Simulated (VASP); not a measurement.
# YGe2Rh2 (P1) in VASP: further runs, part 2 of 2

VASP 6.6.1. The steps go on from the part before.

## 3. Single point, PBE

Input file INCAR:

```
SYSTEM = YGe2Rh2
  ALGO = Fast
  EDIFF = 1E-6
  ENCUT = 520
  GGA = PE
  ISIF = 2
  ISMEAR = 1
  LASPH = .TRUE.
  LCHARG = .FALSE.
  LREAL = .FALSE.
  LWAVE = .FALSE.
  NBANDS = 42
  NELM = 100
  PREC = Accurate
  SIGMA = 0.15
```

Input file KPOINTS:

```
k-points
0
G
  4 4 5
  0 0 0
```

Input file POSCAR:

```
YGe2Rh2
1.0
   -2.0420254500      2.0420254500      5.0799302300
    2.0420254500     -2.0420254500      5.0799302300
    2.0420254500      2.0420254500     -5.0799302300
Y Ge Rh
1 2 2
Direct
    0.0194709049      0.0296039814      0.0478049870
    0.3780102551      0.3652484161     -0.0187078961
    0.6125008145      0.6184106331     -0.0166222218
    0.7395064513      0.2453299463      0.4765298101
    0.2345701172      0.7318672982      0.4834447582
```

Potentials or basis: VASP PAW PBE potentials, release 64 (Y_sv, Ge_d, Rh_pv).

The run is started by

```
> cat potpaw_PBE.64/Y_sv/POTCAR potpaw_PBE.64/Ge_d/POTCAR potpaw_PBE.64/Rh_pv/POTCAR > POTCAR
> mpirun -np 1 vasp_std > vasp.out
```

OUTCAR:

```text
SYSTEM = YGe2Rh2
   EDIFF = 1E-6
   ENCUT = 520
   GGA = PE
   ISIF = 2
   ISMEAR = 1
   LASPH = .TRUE.
   LREAL = .FALSE.
   NELM = 100
   PREC = Accurate

 ion  position               nearest neighbor table
   1  0.019  0.030  0.048-   2 2.96   3 2.98   2 3.08   5 3.09   4 3.14   3 3.14   3 3.16   2 3.20
                             4 3.21   5 3.27   5 3.29   2 3.31   3 3.32   4 3.33   4 3.38   5 3.40
   2  0.378  0.365  0.981-   4 2.37   4 2.46   5 2.47   3 2.47   5 2.51   1 2.96   1 3.08   1 3.20
                             1 3.31
   3  0.613  0.618  0.983-   5 2.35   5 2.38   4 2.42   4 2.45   2 2.47   1 2.98   1 3.14   1 3.16
                             1 3.32
   4  0.740  0.245  0.477-   2 2.37   3 2.42   3 2.45   2 2.46   5 2.87   5 2.87   5 2.91   5 2.92
                             1 3.14   1 3.21   1 3.33   1 3.38
   5  0.235  0.732  0.483-   3 2.35   3 2.38   2 2.47   2 2.51   4 2.87   4 2.87   4 2.91   4 2.92
                             1 3.09   1 3.27   1 3.29   1 3.40

  LATTYP: Found a body centered tetragonal cell.
 ALAT       =     4.0840509000
 C/A-ratio  =     2.4876919286

  Lattice vectors:

 A1 = (  -2.0420254500,   2.0420254500,   5.0799302300)
 A2 = (   2.0420254500,  -2.0420254500,   5.0799302300)
 A3 = (   2.0420254500,   2.0420254500,  -5.0799302300)

Analysis of symmetry for initial positions (statically):
=====================================================================
 Subroutine PRICEL returns:
 Original cell was already a primitive cell.

 Routine SETGRP: Setting up the symmetry group for a
 body centered tetragonal supercell.

 Subroutine GETGRP returns: Found  1 space group operations
 (whereof  1 operations were pure point group operations)
 out of a pool of 16 trial point group operations.

The static configuration has the point symmetry C_1 .

Analysis of symmetry for dynamics (positions and initial velocities):
=====================================================================
 Subroutine PRICEL returns:
 Original cell was already a primitive cell.

[... 154 lines left out ...]
     AMIX     =   0.40;   BMIX     =  1.00
     AMIX_MAG =   1.60;   BMIX_MAG =  1.00
  volume/ion in A,a.u.               =      16.95       114.36
  Fermi-wavevector in a.u.,A,eV,Ry     =   1.528778  2.888972 31.799035  2.337163
  Thomas-Fermi vector in A             =   2.636490
   LORBIT       =      0    0 simple, 1 ext, 2 COOP (PROOUT), +10 PAW based schemes
   GGA     = PE    functional components
   LHFCALC =     F    Hartree Fock is set to
   AEXX    =    0.0000 exact exchange contribution
   IVDW    =     0    specifies the selected vdW correction
   LEPSILON=     F    determine dielectric tensor
   LRPA    =     F    only Hartree local field effects (RPA)
 non-spin polarized calculation
 RMM-DIIS sequential band-by-band and
 Methfessel and Paxton  Order N= 1 SIGMA  =   0.15
  energy-cutoff  :      520.00
  volume of cell :       84.73
 maximum number of plane-waves:      2300
 NGX is ok and might be reduce to    48
   NGX = 21   NGY = 21   NGZ = 21

 number of electron      69.0000001 magnetization

 Free energy of the ion-electron system (eV)
  ---------------------------------------------------
  ext. energy  EPLUGINS =         0.00000000
  ---------------------------------------------------
  free energy    TOTEN  =       -34.13914395 eV

  energy without entropy =      -34.13574839  energy(sigma->0) =      -34.13801210

 E-fermi :   8.3863     XC(G=0): -12.1842

 val. band max:        8.3836574574   @ k =   0.0000   0.5000   0.2000
 cond. band min:       8.4038982028   @ k =   0.5000   0.0000   0.2000
 fundamental gap:      0.0202407454
 Fermi energy:         8.3863495235

 k-point     1 :       0.0000    0.0000    0.0000
  band No.  band energies     occupation
      1     -38.3417      2.00000
      2     -38.2785      2.00000
      3     -38.1684      2.00000
      4     -38.1199      2.00000
      5     -38.1015      2.00000
      6     -38.0732      2.00000
[... 1069 lines left out ...]
     41      13.0574      0.00000
     42      13.2984      0.00000

 [... further k-points ...]
[... 5 lines left out ...]
  --------------------------------------------------------------------------------------
  -------------------------------------------------------------------------------------
  Total        3.1995705      5.4406957      4.9415302      0.4167058     -0.7581398      0.3738597
  in kB       60.5009536    102.8785845     93.4398207      7.8795258    -14.3357304      7.0693453
  external PRESSURE =      85.6064529 kB  Pullay stress =       0.0000000 kB

 VOLUME and BASIS-vectors are now :
 -----------------------------------------------------------------------------
  energy-cutoff  :      520.00
  volume of cell :       84.73
      direct lattice vectors                 reciprocal lattice vectors
    -2.042025450  2.042025450  5.079930230     0.000000000  0.244854931  0.098426549
     2.042025450 -2.042025450  5.079930230     0.244854931  0.000000000  0.098426549
     2.042025450  2.042025450 -5.079930230     0.244854931  0.244854931  0.000000000

 POSITION                                       TOTAL-FORCE (eV/Angst)
 -----------------------------------------------------------------------------------
      0.11831      0.07693      0.00645        -0.783090     -0.521724     -0.046167
      1.97776      2.02988     -1.20919         0.549196     -0.269041     -0.162457
      2.02015      1.99601      1.25745         0.195483      0.501588     -0.629649
     -0.03604      1.98221      2.58216         0.105514      0.676484     -0.175589
      2.00270     -0.02829      2.45357        -0.067104     -0.387308      1.013863
 -----------------------------------------------------------------------------------
    total drift:                                0.000341      0.000228     -0.000091

  FREE ENERGIE OF THE ION-ELECTRON SYSTEM (eV)
  ---------------------------------------------------
  free  energy   TOTEN  =       -34.1391439549 eV

  energy  without entropy=      -34.1357483889  energy(sigma->0) =      -34.13801210
```

stdout:

```text
POSCAR found type information on POSCAR Y GeRh
 POSCAR found :  3 types and       5 ions
 scaLAPACK will be used
 LDA part: xc-table for (Slater+PW92), standard interpolation
 -----------------------------------------------------------------------------
|                                                                             |
|           W    W    AA    RRRRR   N    N  II  N    N   GGGG   !!!           |
[... 21 lines left out ...]
 entering main loop
WARNING in EDDRMM: call to ZHEGV failed, returncode =   6  3     35
WARNING in EDDRMM: call to ZHEGV failed, returncode =   6  3     21
WARNING in EDDRMM: call to ZHEGV failed, returncode =   8  4     27
WARNING in EDDRMM: call to ZHEGV failed, returncode =   6  3     36
WARNING in EDDRMM: call to ZHEGV failed, returncode =   6  3     26
WARNING in EDDRMM: call to ZHEGV failed, returncode =   6  3     21
```

Run time: 20 min. Hardware: 1 thread of Intel Xeon Platinum 8488C (Sapphire Rapids), shared host; peak memory 0.42 GiB.

Results:

* Free energy: -34.1391 eV
* Pressure: 8.6 GPa
* Largest force: 1.087 eV/Å
* Band gap on the k mesh: none (metal or under the smearing width)

Forces in eV/Å, atoms in the order of the input:
```
Y   -0.783 -0.522 -0.046
Ge   0.549 -0.269 -0.162
Ge   0.195  0.502 -0.630
Rh   0.106  0.676 -0.176
Rh  -0.067 -0.387  1.014
```

Caveat: the k mesh is coarse (spacing up to 0.44 Å⁻¹), so the values aren't converged; forces of over 1 eV/Å show positions far from the minimum, so gaps and moduli don't describe the material at rest.

## 4. Single point, PBE

Input file INCAR:

```
PREC = Accurate ; ENCUT = 520
EDIFF = 1E-7 ; ISMEAR = 1
SIGMA = 0.15 ; LREAL = F
LASPH = T ; NELM = 100
ALGO = Fast ; ISIF = 2
LWAVE = F ; LCHARG = T
GGA = PE ; LELF = T
LVHAR = T ; NBANDS = 42
```

Input file KPOINTS:

```
Automatic mesh
0
Gamma
  4 4 5
```

Input file POSCAR:

```
YGe2Rh2
1.0
   -2.0420254500      2.0420254500      5.0799302300
    2.0420254500     -2.0420254500      5.0799302300
    2.0420254500      2.0420254500     -5.0799302300
Y Ge Rh
1 2 2
Direct
    0.0297639814      0.0355934876      0.0665496113
    0.3721993770      0.3670667279     -0.0225888468
    0.6003665822      0.6140466272     -0.0318649310
    0.7399692072      0.2385922533      0.4672192014
    0.2285887804      0.7203537092      0.4665350767
```

The run is started by

```
> cat potpaw_PBE.64/Y_sv/POTCAR potpaw_PBE.64/Ge_d/POTCAR potpaw_PBE.64/Rh_pv/POTCAR > POTCAR
> mpirun -np 1 vasp_std > vasp.out
```

It took 16 min on 1 thread of Intel Xeon Platinum 8488C (Sapphire Rapids), shared host; peak memory 0.44 GiB.

The run converged. Its results:

* Free energy: -34.0379 eV
* Pressure: 9.2 GPa
* Largest force: 1.419 eV/Å
* Band gap on the k mesh: none (metal or under the smearing width)

Forces in eV/Å, atoms in the order of the input:
```
Y   -1.051 -0.954 -0.011
Ge   0.293  0.089 -0.243
Ge   0.191  1.018 -0.421
Rh   0.205  0.399 -0.363
Rh   0.363 -0.553  1.039
```

Stress tensor (GPa, compression positive):
```
 6.37  1.42  0.14
 1.42 11.20 -1.70
 0.14 -1.70 10.02
```

Levels at points of the mesh, in eV from the Fermi level:
```csv
k point,band 33,band 34,band 35,band 36,band 37,band 38
"(0.00, 0.00, 0.00)",-0.76,-0.64,-0.33,0.00,1.81,2.47
"(0.50, 0.00, 0.00)",-2.24,-1.14,-0.02,1.72,2.10,3.01
"(0.00, 0.50, 0.00)",-2.01,-1.33,0.22,1.58,2.11,3.04
"(0.50, 0.50, 0.00)",-1.61,-1.53,-1.27,0.47,0.82,3.18
```

Caveat: the k mesh is coarse (spacing up to 0.44 Å⁻¹), so the values aren't converged; forces of over 1 eV/Å show positions far from the minimum, so gaps and moduli don't describe the material at rest.
